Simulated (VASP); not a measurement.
# ZrHg (P4/mmm) in VASP: notebook, part 2 of 2

VASP 6.6.1. The steps go on from the part before.

### Step 3. Single point, LDA

INCAR

```
SYSTEM = ZrHg
PREC     = Accurate       ! precision mode
ENCUT    = 500            ! plane-wave cutoff, eV
EDIFF    = 1E-6           ! SCF threshold, eV
ISMEAR   = 1              ! smearing method
SIGMA    = 0.1            ! smearing width, eV
LREAL    = .False.        ! projectors in reciprocal space
LASPH    = .True.         ! aspherical terms in the spheres
NELM     = 120            ! most SCF steps
ALGO     = Normal         ! electronic algorithm
ISIF     = 2              ! what is computed and relaxed
LWAVE    = .False.        ! write WAVECAR
LCHARG   = .False.        ! write CHGCAR
NBANDS   = 19             ! bands
GGA_COMPAT= .False.
```

KPOINTS

```
regular mesh
0
Gamma
  9 9 7
  0 0 0
```

POSCAR

```
ZrHg
1.0
    3.1470000000      0.0000000000      0.0000000000
    0.0000000000      3.1470000000      0.0000000000
    0.0000000000      0.0000000000      4.1700000000
Zr Hg
1 1
Direct
    0.5000000000      0.5000000000      0.5000000000
    0.0000000000      0.0000000000      0.0000000000
```

Potentials or basis: VASP PAW LDA potentials, release 64 (Zr_sv, Hg).

On the command line:

```console
$ cat potpaw_LDA.64/Zr_sv/POTCAR potpaw_LDA.64/Hg/POTCAR > POTCAR
$ mpirun -np 1 vasp_std > vasp.out
```

OUTCAR:

```text
SYSTEM = ZrHg
   PREC = Accurate
   ENCUT = 500
   EDIFF = 1E-6
   ISMEAR = 1
   LREAL = .False.
   LASPH = .True.
   NELM = 120
   ISIF = 2

 ion  position               nearest neighbor table
   1  0.500  0.500  0.500-   2 3.05   2 3.05   2 3.05   2 3.05   2 3.05   2 3.05   2 3.05   2 3.05

   2  0.000  0.000  0.000-   1 3.05   1 3.05   1 3.05   1 3.05   1 3.05   1 3.05   1 3.05   1 3.05

  LATTYP: Found a simple tetragonal cell.
 ALAT       =     3.1470000000
 C/A-ratio  =     1.3250714967

  Lattice vectors:

 A1 = (   3.1470000000,   0.0000000000,   0.0000000000)
 A2 = (   0.0000000000,   3.1470000000,   0.0000000000)
 A3 = (   0.0000000000,   0.0000000000,   4.1700000000)

Analysis of symmetry for initial positions (statically):
=====================================================================
 Subroutine PRICEL returns:
 Original cell was already a primitive cell.

 Routine SETGRP: Setting up the symmetry group for a
 simple tetragonal supercell.

 Subroutine GETGRP returns: Found 16 space group operations
 (whereof 16 operations were pure point group operations)
 out of a pool of 16 trial point group operations.

The static configuration has the point symmetry D_4h.

Analysis of symmetry for dynamics (positions and initial velocities):
=====================================================================
 Subroutine PRICEL returns:
 Original cell was already a primitive cell.

 Routine SETGRP: Setting up the symmetry group for a
 simple tetragonal supercell.

 Subroutine GETGRP returns: Found 16 space group operations
 (whereof 16 operations were pure point group operations)
 out of a pool of 16 trial point group operations.

The dynamic configuration has the point symmetry D_4h.

 Subroutine INISYM returns: Found 16 space group operations
 (whereof 16 operations are pure point group operations),
 and found     1 'primitive' translations

----------------------------------------------------------------------------------------

                                     Primitive cell

  volume of cell :      41.2980

  direct lattice vectors                    reciprocal lattice vectors
     3.147000000  0.000000000  0.000000000     0.317762949  0.000000000  0.000000000
     0.000000000  3.147000000  0.000000000     0.000000000  0.317762949  0.000000000
     0.000000000  0.000000000  4.170000000     0.000000000  0.000000000  0.239808153

  length of vectors
     3.147000000  3.147000000  4.170000000     0.317762949  0.317762949  0.239808153

  position of ions in fractional coordinates (direct lattice)
     0.500000000  0.500000000  0.500000000
     0.000000000  0.000000000  0.000000000

  ion indices of the primitive-cell ions
   primitive index   ion index
                 1           1
                 2           2

----------------------------------------------------------------------------------------

 KPOINTS: regular mesh

Automatic generation of k-mesh.
 Grid dimensions read from file:
 generate k-points for:    9    9    7

 Generating k-lattice:

  Cartesian coordinates                     Fractional coordinates (reciprocal lattice)
     0.035306994  0.000000000  0.000000000     0.111111111  0.000000000  0.000000000
     0.000000000  0.035306994  0.000000000     0.000000000  0.111111111  0.000000000
     0.000000000  0.000000000  0.034258308     0.000000000  0.000000000  0.142857143

  Length of vectors
     0.035306994  0.035306994  0.034258308

  Shift w.r.t. Gamma in fractional coordinates (k-lattice)
     0.000000000  0.000000000  0.000000000

 Subroutine IBZKPT returns following result:
 ===========================================

 Found     60 irreducible k-points:

 Following reciprocal coordinates:
            Coordinates               Weight
  0.000000  0.000000  0.000000      1.000000
  0.111111  0.000000  0.000000      4.000000
  0.222222  0.000000  0.000000      4.000000
  0.333333  0.000000  0.000000      4.000000
  0.444444  0.000000  0.000000      4.000000
  0.111111  0.111111  0.000000      4.000000
[... 16 lines left out ...]
  0.333333  0.111111  0.142857     16.000000
  0.444444  0.111111  0.142857     16.000000
 [... further k-points ...]
   k-points           NKPTS =     60   k-points in BZ     NKDIM =     60   number of bands    NBANDS=     19
   number of dos      NEDOS =    301   number of ions     NIONS =      2
   total plane-waves  NPLWV =  17280
   dimension x,y,z NGX =    24 NGY =   24 NGZ =   30
   dimension x,y,z NGXF=    48 NGYF=   48 NGZF=   60
   ions per type =               1   1
   NGX,Y,Z   is equivalent  to a cutoff of  12.68, 12.68, 11.96 a.u.
   NGXF,Y,Z  is equivalent  to a cutoff of  25.36, 25.36, 23.92 a.u.
 SYSTEM =  ZrHg
   PREC   = accura    normal or accurate (medium, high low for compatibility)
   ISTART =      0    job   : 0-new  1-cont  2-samecut
   ICHARG =      2    charge: 1-file 2-atom 10-const
   ISPIN  =      1    spin polarized calculation?
   LNONCOLLINEAR =      F non collinear calculations
   LSORBIT =      F    spin-orbit coupling
   LASPH  =      T    aspherical Exc in radial PAW
   ENCUT  =  500.0 eV  36.75 Ry    6.06 a.u.   5.74  5.74  7.60*2*pi/ulx,y,z
   NELM   =    120;   NELMIN=  2; NELMDL= -5     # of ELM steps
   EDIFF  = 0.1E-05   stopping-criterion for ELM
   LREAL  =      F    real-space projection
   EDIFFG = 0.1E-04   stopping-criterion for IOM
   NSW    =      0    number of steps for IOM
   IBRION =     -1    ionic relax: 0-MD 1-quasi-New 2-CG
   NFREE  =      0    steps in history (QN), initial steepest desc. (CG)
   ISIF   =      2    stress and relaxation
   ISYM   =      2    0-nonsym 1-usesym 2-fastsym
   POTIM  = 0.5000    time-step for ionic-motion
   TEBEG  =    0.0;   TEEND  =   0.0 temperature during run
   PSTRESS=    0.0 pullay stress
   NELECT =      24.0000    total number of electrons
   NUPDOWN=      -1.0000    fix difference up-down
   EMIN   =  10.00;   EMAX   =-10.00  energy-range for DOS
   EFERMI =   0.00;   METHOD = LEGACY
   ISMEAR =     1;   SIGMA  =   0.10  broadening in eV -4-tet -1-fermi 0-gaus
   EFERMI_NEDOS =   21; number of points for ismear=-14 and -15
   IALGO  =     38    algorithm
   IMIX   =      4    mixing-type and parameters
     AMIX     =   0.40;   BMIX     =  1.00
     AMIX_MAG =   1.60;   BMIX_MAG =  1.00
  volume/ion in A,a.u.               =      20.65       139.35
  Fermi-wavevector in a.u.,A,eV,Ry     =   1.366162  2.581671 25.393879  1.866397
  Thomas-Fermi vector in A             =   2.492326
   LORBIT       =      0    0 simple, 1 ext, 2 COOP (PROOUT), +10 PAW based schemes
   GGA     = CA    functional components
   LHFCALC =     F    Hartree Fock is set to
   AEXX    =    0.0000 exact exchange contribution
   IVDW    =     0    specifies the selected vdW correction
   LEPSILON=     F    determine dielectric tensor
   LRPA    =     F    only Hartree local field effects (RPA)
 non-spin polarized calculation
 Methfessel and Paxton  Order N= 1 SIGMA  =   0.10
  energy-cutoff  :      500.00
  volume of cell :       41.30
 maximum number of plane-waves:      1064
 NGX is ok and might be reduce to    24
   NGX = 11   NGY = 11   NGZ = 15

 number of electron      24.0000000 magnetization

 Free energy of the ion-electron system (eV)
  ---------------------------------------------------
  ext. energy  EPLUGINS =         0.00000000
  ---------------------------------------------------
  free energy    TOTEN  =       -10.93209636 eV

  energy without entropy =      -10.93129559  energy(sigma->0) =      -10.93182944

 E-fermi :   6.9862     XC(G=0): -11.9122

 val. band max:        6.9594064875   @ k =   0.3333   0.1111   0.1429
 cond. band min:       6.9914771870   @ k =   0.3333   0.0000   0.2857
 fundamental gap:      0.0320706996
 Fermi energy:         6.9862355948

 k-point     1 :       0.0000    0.0000    0.0000
  band No.  band energies     occupation
      1     -41.6139      2.00000
      2     -19.8980      2.00000
      3     -19.4406      2.00000
      4     -19.4406      2.00000
      5      -1.8472      2.00000
      6      -1.2271      2.00000
[... 11 lines left out ...]
     18      14.8352      0.00000
     19      15.6131      0.00000
[... 485 lines left out ...]
 k-point    24 :       0.4444    0.1111    0.1429
  band No.  band energies     occupation
      1     -41.5484      2.00000
      2     -20.0411      2.00000
      3     -19.8333      2.00000
      4     -19.4593      2.00000
      5      -0.8008      2.00000
      6      -0.7110      2.00000
[... 11 lines left out ...]
     18      16.3692      0.00000
     19      18.0993      0.00000

 [... further k-points ...]

------------------------ aborting loop because EDIFF is reached ----------------------------------------

  FORCE on cell =-STRESS in cart. coord.  units (eV):
  Direction    XX          YY          ZZ          XY          YZ          ZX
  --------------------------------------------------------------------------------------
  -------------------------------------------------------------------------------------
  Total       -0.8727577     -0.8727577     -0.8431761      0.0000000     -0.0000000      0.0000000
  in kB      -33.8590486    -33.8590486    -32.7114147      0.0000000     -0.0000000      0.0000000
  external PRESSURE =     -33.4765039 kB  Pullay stress =       0.0000000 kB

 VOLUME and BASIS-vectors are now :
 -----------------------------------------------------------------------------
  energy-cutoff  :      500.00
  volume of cell :       41.30
      direct lattice vectors                 reciprocal lattice vectors
     3.147000000  0.000000000  0.000000000     0.317762949  0.000000000  0.000000000
     0.000000000  3.147000000  0.000000000     0.000000000  0.317762949  0.000000000
     0.000000000  0.000000000  4.170000000     0.000000000  0.000000000  0.239808153

 POSITION                                       TOTAL-FORCE (eV/Angst)
 -----------------------------------------------------------------------------------
      1.57350      1.57350      2.08500         0.000000      0.000000      0.000000
      0.00000      0.00000      0.00000         0.000000      0.000000      0.000000
 -----------------------------------------------------------------------------------
    total drift:                                0.000000      0.000000     -0.000000

  FREE ENERGIE OF THE ION-ELECTRON SYSTEM (eV)
  ---------------------------------------------------
  free  energy   TOTEN  =       -10.9320963611 eV

  energy  without entropy=      -10.9312955874  energy(sigma->0) =      -10.93182944
```

Run time: 20 s. Hardware: 1 thread of AMD EPYC 7R13 (Zen 3), shared host; peak memory 0.13 GiB.

What came out:

| Quantity | Value |
| --- | --- |
| Free energy | -10.9321 eV |
| Pressure | -3.3 GPa |
| Band gap on the k mesh | zero (bands 12 and 13 overlap by 1.32 eV) |

Stress tensor (GPa, compression positive):
```
-3.39  0.00  0.00
 0.00 -3.39  0.00
 0.00  0.00 -3.27
```

Levels at points of the mesh, in eV from the Fermi level:
| k point | band 10 | band 11 | band 12 | band 13 | band 14 | band 15 |
| --- | --- | --- | --- | --- | --- | --- |
| (0.00, 0.00, 0.00) | -6.62 | -0.74 | -0.45 | 1.75 | 3.38 | 3.38 |

Caveat: the cell stands under tension; spin-orbit coupling is left out, which moves the levels of the heavy elements.

### Step 4. Single point, PBEsol

INCAR

```
SYSTEM = ZrHg
ALGO = Normal
EDIFF = 1E-6
ENCUT = 500
GGA = PS
GGA_COMPAT = .FALSE.
ISIF = 2
ISMEAR = 1
LASPH = .TRUE.
LCHARG = .FALSE.
LREAL = .FALSE.
LWAVE = .FALSE.
NBANDS = 19
NELM = 120
PREC = Accurate
SIGMA = 0.1
```

KPOINTS

```
k-points
0
G
  9 9 7
  0 0 0
```

POSCAR is that of step 3.

Potentials or basis: VASP PAW PBE potentials, release 64 (Zr_sv, Hg).

On the command line:

```console
$ cat potpaw_PBE.64/Zr_sv/POTCAR potpaw_PBE.64/Hg/POTCAR > POTCAR
$ mpirun -np 1 vasp_std > vasp.out
```

It took 22 s on 1 thread of AMD EPYC 7R13 (Zen 3), shared host; peak memory 0.15 GiB.

The run converged. Its results:

```
Free energy            : -10.2491 eV
Pressure               : -0.4 GPa
Band gap on the k mesh : zero (bands 12 and 13 overlap by 1.33 eV)
```

Levels at points of the mesh, in eV from the Fermi level:
```csv
k point,band 8,band 9,band 10,band 11,band 12,band 13,band 14,band 15,band 16,band 17
"(0.00, 0.00, 0.00)",-7.02,-7.02,-6.58,-0.74,-0.45,1.73,3.41,3.41,4.37,7.86
```

Caveat: the PAW data sets were made with another functional, which shifts forces and pressure a little; spin-orbit coupling is left out, which moves the levels of the heavy elements.

### Step 5. Overview

```tsv
level	potentials or basis	gap on the mesh (eV)	pressure (GPa)
BLYP	VASP PAW PBE potentials, release 64 (Zr_sv, Hg)	none	11.2
LDA	VASP PAW LDA potentials, release 64 (Zr_sv, Hg)	none	-3.3
PBEsol	VASP PAW PBE potentials, release 64 (Zr_sv, Hg)	none	-0.4
```

Alike in all rows: task single point; no spin polarisation; cell as given; k mesh 9 × 9 × 7; cutoff (eV) 500; smearing methfessel-paxton 0.1 eV.

Caveats: spin-orbit coupling is left out, which moves the levels of the heavy elements; the PAW data sets were made with another functional, which shifts forces and pressure a little (at least some runs); the cell stands under pressure (at least some runs); the cell stands under tension (at least some runs).

Total energies depend on the potentials used, so only differences within one code and one set of settings carry meaning.

The gap in the log of VASP goes by the Fermi energy; the results here count the filled bands.